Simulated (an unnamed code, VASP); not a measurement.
# HfSi2 in two plane-wave programs

Aim: how closely do two programs agree when they are given the same cell, functional and k mesh? The cell is taken from a series of runs on this material, whose earlier steps may have relaxed, scaled, displaced or heated it; both programs get it as it stands.

Method: plane waves, with VASP 6.6.1 beside it; PBE, in the unnamed code.

**1. The structure**

It takes space group Cmcm (No. 63, orthorhombic). Conventional cell: a = 3.672 Å, b = 14.570 Å, c = 3.641 Å, α = 90.00°, β = 90.00°, γ = 90.00°. Nearest to Hf lie 10 Si at 2.67 to 3.02 Å. Si has 2 Si at 2.50 Å and 6 Hf at 2.67 to 3.02 Å nearest. Nearest to Si lie 4 Si at 2.59 Å and 4 Hf at 2.78 to 2.79 Å. Farther neighbours are not listed.

Structure file:

```cif
data_structure
_symmetry_space_group_name_H-M 'P 1'
_symmetry_Int_Tables_number 1
_cell_length_a 7.5128
_cell_length_b 7.5128
_cell_length_c 3.6410
_cell_angle_alpha 90.000
_cell_angle_beta 90.000
_cell_angle_gamma 151.709
_cell_volume 97.40
loop_
_atom_site_label
_atom_site_type_symbol
_atom_site_fract_x
_atom_site_fract_y
_atom_site_fract_z
_atom_site_occupancy
Hf1 Hf 0.89400 0.10600 0.25000 1
Hf2 Hf 0.10600 0.89400 0.75000 1
Si3 Si 0.55900 0.44100 0.25000 1
Si4 Si 0.44100 0.55900 0.75000 1
Si5 Si 0.25000 0.75000 0.25000 1
Si6 Si 0.75000 0.25000 0.75000 1
```

**2. VASP: relaxation of cell and atoms, PBE**

The relaxed volume is the usual yardstick between codes: in a stiff, nearly cubic crystal its relative difference is about their pressure difference at one cell divided by the bulk modulus.

Lines of VASP's logs that name or quote its potential files are left out.

The input, INCAR:

```
SYSTEM = HfSi2
PREC = Accurate
ENCUT = 500
EDIFF = 1E-07
NELM = 120
ISMEAR = 0
SIGMA = 0.1
LREAL = .FALSE.
ALGO = Normal
GGA = PE
NBANDS = 24
LASPH = .TRUE.
LORBIT = 11
LWAVE = .FALSE.
LCHARG = .FALSE.
ISIF = 3
IBRION = 2
NSW = 80
EDIFFG = -0.005
GGA_COMPAT = .FALSE.
NELMIN = 4
KPAR = 2
```

The input, POSCAR:

```
HfSi2
1.0
    1.8360000000     -7.2850000000      0.0000000000
    1.8360000000      7.2850000000      0.0000000000
    0.0000000000      0.0000000000      3.6410000000
Hf Si
2 4
Direct
    0.8940000000      0.1060000000      0.2500000000
    0.1060000000      0.8940000000      0.7500000000
    0.5590000000      0.4410000000      0.2500000000
    0.4410000000      0.5590000000      0.7500000000
    0.2500000000      0.7500000000      0.2500000000
    0.7500000000      0.2500000000      0.7500000000
```

The input, KPOINTS:

```
Automatic mesh
0
Gamma
8 8 8
0 0 0
```

Potentials, in the order of the species: Hf_pv and Si (PBE family, release 64).

Run with:

```console
$ mpirun -np 2 vasp_std
```

Numbers of over 12 decimals in the logs are rounded to 6 here.

The program printed:

```text
[banner, memory and clock lines left out]
running    2 mpi-ranks, on    1 nodes
 distrk:  each k-point on    1 cores,    2 groups
 distr:  one band on    1 cores,    1 groups

 POSCAR found type information on POSCAR HfSi
 POSCAR found :  2 types and       6 ions
 LDA part: xc-table for (Slater+PW92), standard interpolation
 POSCAR, INCAR and KPOINTS ok, starting setup
 FFT: planning ... GRIDC
 FFT: planning ... GRID_SOFT
 FFT: planning ... GRID
 WAVECAR not read
 entering main loop
       N       E                     dE             d eps       ncg     rms          rms(c)
DAV:   1     0.114582138258E+03    0.11458E+03   -0.17640E+04  5040   0.133E+03
DAV:   2    -0.393837443407E+02   -0.15397E+03   -0.14961E+03  6088   0.283E+02
DAV:   3    -0.460697834715E+02   -0.66860E+01   -0.65997E+01  6768   0.417E+01
DAV:   4    -0.461558086179E+02   -0.86025E-01   -0.85914E-01  6144   0.572E+00
DAV:   5    -0.461571592778E+02   -0.13507E-02   -0.13504E-02  6648   0.649E-01    0.660E+01
DAV:   6    -0.449957651771E+02    0.11614E+01   -0.35475E+00  6224   0.793E+00    0.414E+01
DAV:   7    -0.449171287718E+02    0.78636E-01   -0.11197E+00  6432   0.551E+00    0.353E+00
DAV:   8    -0.448741875324E+02    0.42941E-01   -0.24237E-01  6000   0.235E+00    0.126E+00
DAV:   9    -0.448751034470E+02   -0.91591E-03   -0.22485E-02  6608   0.739E-01    0.640E-01
DAV:  10    -0.448745253850E+02    0.57806E-03   -0.35227E-03  6304   0.246E-01    0.367E-01
DAV:  11    -0.448745281094E+02   -0.27245E-05   -0.23804E-04  6344   0.794E-02    0.584E-02
DAV:  12    -0.448745251558E+02    0.29536E-05   -0.80586E-06  6608   0.160E-02    0.116E-02
DAV:  13    -0.448745247065E+02    0.44929E-06   -0.16019E-06  6440   0.720E-03    0.684E-03
DAV:  14    -0.448745248384E+02   -0.13188E-06   -0.42684E-07  5528   0.314E-03    0.220E-03
DAV:  15    -0.448745247698E+02    0.68656E-07   -0.30851E-08  4192   0.103E-03
   1 F= -.44874525E+02 E0= -.44870151E+02  d E =-.448745E+02
[... from here on, the cycles between the ionic steps are left out ...]
   2 F= -.44910939E+02 E0= -.44906467E+02  d E =-.364145E-01
   3 F= -.44911244E+02 E0= -.44906782E+02  d E =-.367191E-01
   4 F= -.44925231E+02 E0= -.44920967E+02  d E =-.139874E-01
   5 F= -.44925891E+02 E0= -.44921607E+02  d E =-.146472E-01
   6 F= -.44928598E+02 E0= -.44924465E+02  d E =-.270655E-02
   7 F= -.44929025E+02 E0= -.44924992E+02  d E =-.313405E-02
   8 F= -.44929943E+02 E0= -.44925983E+02  d E =-.918262E-03
   9 F= -.44930059E+02 E0= -.44926141E+02  d E =-.103359E-02
  10 F= -.44930038E+02 E0= -.44926173E+02  d E =0.211634E-04
  11 F= -.44930200E+02 E0= -.44926308E+02  d E =-.141649E-03
 curvature:  -0.43 expect dE=-0.370E-05 dE for cont linesearch -0.142E-06
 ZBRENT: interpolating
 opt :   0.5721  next Energy=   -44.930200 (dE=-0.142E-03)
 bond charge predicted
       N       E                     dE             d eps       ncg     rms          rms(c)
DAV:   1    -0.449302005842E+02   -0.29717E-06   -0.24722E-05  5176   0.317E-02    0.799E-03
DAV:   2    -0.449302004792E+02    0.10502E-06   -0.12782E-06  6536   0.676E-03    0.211E-03
DAV:   3    -0.449302004052E+02    0.74073E-07   -0.93317E-08  3576   0.174E-03    0.934E-04
DAV:   4    -0.449302003638E+02    0.41390E-07   -0.28197E-08  2968   0.110E-03
  12 F= -.44930200E+02 E0= -.44926307E+02  d E =-.141666E-03
 curvature:  -0.43 expect dE=-0.346E-05 dE for cont linesearch -0.503E-09
 trial: gam= 0.00644 g(F)=  0.418E-05 g(S)=  0.390E-05 ort =-0.913E-06 (trialstep = 0.108E+01)
 search vector abs. value=  0.810E-05
 reached required accuracy - stopping structural energy minimisation
```

Hardware: 2 MPI ranks of Intel Xeon Platinum 8259CL at 2.50GHz (Skylake/Cascade Lake), shared host.

From OUTCAR (step 2):

```text
ion  position               nearest neighbor table
   1  0.894  0.106  0.250-   4 2.67   4 2.67   4 2.67   4 2.67   6 2.78   6 2.78   5 2.79   5 2.79
                             3 3.02   3 3.02   2 3.59   2 3.59
   2  0.106  0.894  0.750-   3 2.67   3 2.67   3 2.67   3 2.67   5 2.78   5 2.78   6 2.79   6 2.79
                             4 3.02   4 3.02   1 3.59   1 3.59
   3  0.559  0.441  0.250-   4 2.50   4 2.50   2 2.67   2 2.67   2 2.67   2 2.67   1 3.02   1 3.02

  LATTYP: Found a base centered orthorhombic cell.
 ALAT       =     3.6720000000
 B/A-ratio  =     3.9678649237
 C/A-ratio  =     0.9915577342

 Subroutine GETGRP returns: Found  8 space group operations
 (whereof  4 operations were pure point group operations)

The static configuration has the point symmetry C_2h.
 The point group associated with its full space group is D_2h.

 Found    105 irreducible k-points:

   k-points           NKPTS =    105   k-points in BZ     NKDIM =    105   number of bands    NBANDS=     24

   dimension x,y,z NGX =    56 NGY =   56 NGZ =   28
   dimension x,y,z NGXF=   112 NGYF=  112 NGZF=   56

   ENCUT  =  500.0 eV  36.75 Ry    6.06 a.u.  13.70 13.70  6.64*2*pi/ulx,y,z

   NELECT =      36.0000    total number of electrons

 k-points in reciprocal lattice and weights: Automatic mesh
   0.00000000  0.00000000  0.00000000       0.002
   0.12500000  0.00000000  0.00000000       0.008
   0.25000000  0.00000000  0.00000000       0.008
   0.37500000 -0.00000000  0.00000000       0.008
   0.50000000  0.00000000  0.00000000       0.004
   0.12500000  0.12500000  0.00000000       0.004
   0.25000000  0.12500000  0.00000000       0.008
   0.37500000  0.12500000  0.00000000       0.008
   0.50000000  0.12500000  0.00000000       0.008
[...]
-0.37500000  0.37500000  0.50000000       0.004
   0.50000000  0.50000000  0.50000000       0.002

 average (electrostatic) potential at core
       1 -34.1249       2 -34.1249       3 -81.4091       4 -81.4091       5 -81.4156
       6 -81.4156

 E-fermi :   8.3464

 k-point     1 :       0.0000    0.0000    0.0000
  band No.  band energies     occupation
    ...
     14       5.6726      2.00000
     15       5.7520      2.00000
     16       5.8050      2.00000
     17       5.8158      2.00000
     18       8.2167      1.93324
     19       9.5005      0.00000
     20       9.6592      0.00000
     21       9.9583      0.00000
     22      10.1987      0.00000
     23      10.3983      0.00000
    ...

 k-point     2 :       0.1250    0.0000    0.0000
  band No.  band energies     occupation
    ...
     13       5.2306      2.00000
     14       5.4306      2.00000
     15       5.6647      2.00000
     16       6.1728      2.00000
     17       6.3967      2.00000
     18       8.5791      0.00100
     19       9.0477      0.00000
     20       9.6463      0.00000
     21       9.9059      0.00000
     22       9.9997      0.00000
    ...

 k-point     3 :       0.2500    0.0000    0.0000
  band No.  band energies     occupation
    ...
     14       5.6890      2.00000
     15       5.8685      2.00000
     16       6.4416      2.00000
     17       6.6431      2.00000
     18       7.9963      2.00000
     19       8.7245      0.00000
     20       9.0704      0.00000
     21       9.3890      0.00000
     22       9.9958      0.00000
     23      10.3126      0.00000
    ...

  Total        0.0125822      0.0075839     -0.0164084      0.0000000      0.0000000      0.0000000
  in kB        0.2049706      0.1235461     -0.2673015      0.0000000      0.0000000      0.0000000
  external PRESSURE =       0.0204051 kB  Pullay stress =       0.0000000 kB

  energy-cutoff  :      500.00
  volume of cell :       98.35
      direct lattice vectors                 reciprocal lattice vectors
     1.836331945 -7.306446712 -0.000000000     0.272281927 -0.068432717 -0.000000000
     1.836331945  7.306446712  0.000000000     0.272281927  0.068432717  0.000000000
     0.000000000 -0.000000000  3.665126346     0.000000000 -0.000000000  0.272841890

 POSITION                                       TOTAL-FORCE (eV/Angst)
 -----------------------------------------------------------------------------------
      1.83633     -5.76409      0.91628         0.000000     -0.004446     -0.000000
      1.83633      5.76409      2.74884         0.000000      0.004446      0.000000
      1.83633     -0.78887      0.91628         0.000000      0.004483      0.000000
      1.83633      0.78887      2.74884         0.000000     -0.004483     -0.000000
      1.83633      3.65291      0.91628         0.000000     -0.001866     -0.000000
      1.83633     -3.65291      2.74884         0.000000      0.001866      0.000000
 -----------------------------------------------------------------------------------
    total drift:                                0.000000     -0.000000      0.000000

  FREE ENERGIE OF THE ION-ELECTRON SYSTEM (eV)
  ---------------------------------------------------
  free  energy   TOTEN  =       -44.9302003638 eV

  energy  without entropy=      -44.9224145858  energy(sigma->0) =      -44.92630747

 reached required accuracy - stopping structural energy minimisation

 total charge
# of ion       s       p       d       tot
------------------------------------------
    1        0.279   6.421   1.784   8.484
    2        0.279   6.421   1.784   8.484
    3        0.770   0.928   0.000   1.698
    4        0.770   0.928   0.000   1.698
    5        0.754   0.867   0.000   1.621
    6        0.754   0.867   0.000   1.621
--------------------------------------------------
tot          3.604  16.433   3.567  23.604

[... 3 further parts left out ...]
```

CONTCAR:

```
HfSi2
   1.00000000000000
     1.8363319447445470   -7.3064467124510522   -0.0000000000000000
     1.8363319447445470    7.3064467124510522    0.0000000000000000
     0.0000000000000000   -0.0000000000000000    3.6651263457815610
  Hf              Si
     2     4
Direct
     0.8944522629474153    0.1055477370525845    0.2500000000000000
     0.1055477370525845    0.8944522629474153    0.7500000000000000
     0.5539841832601687    0.4460158167398312    0.2500000000000000
     0.4460158167398312    0.5539841832601687    0.7500000000000000
     0.2500214521189474    0.7499785478810526    0.2500000000000000
     0.7499785478810526    0.2500214521189474    0.7500000000000000
```

(Part 1 of 2 ends here.)

[Lines on the potential files, build, host, timing and source positions are cut from VASP's logs without a mark.]

[Logs are printed without paths, hosts, clocks, repeated set-up lines and the standing remarks that a program may print on its own settings, such as how far it seeks lower states.]

[Hosts, paths, dates, database ids (printed as entryN), source tags and the programs' standing remarks are cut or masked in the printed files.]

[VASP runs that did not converge can be left out without a line of their own.]
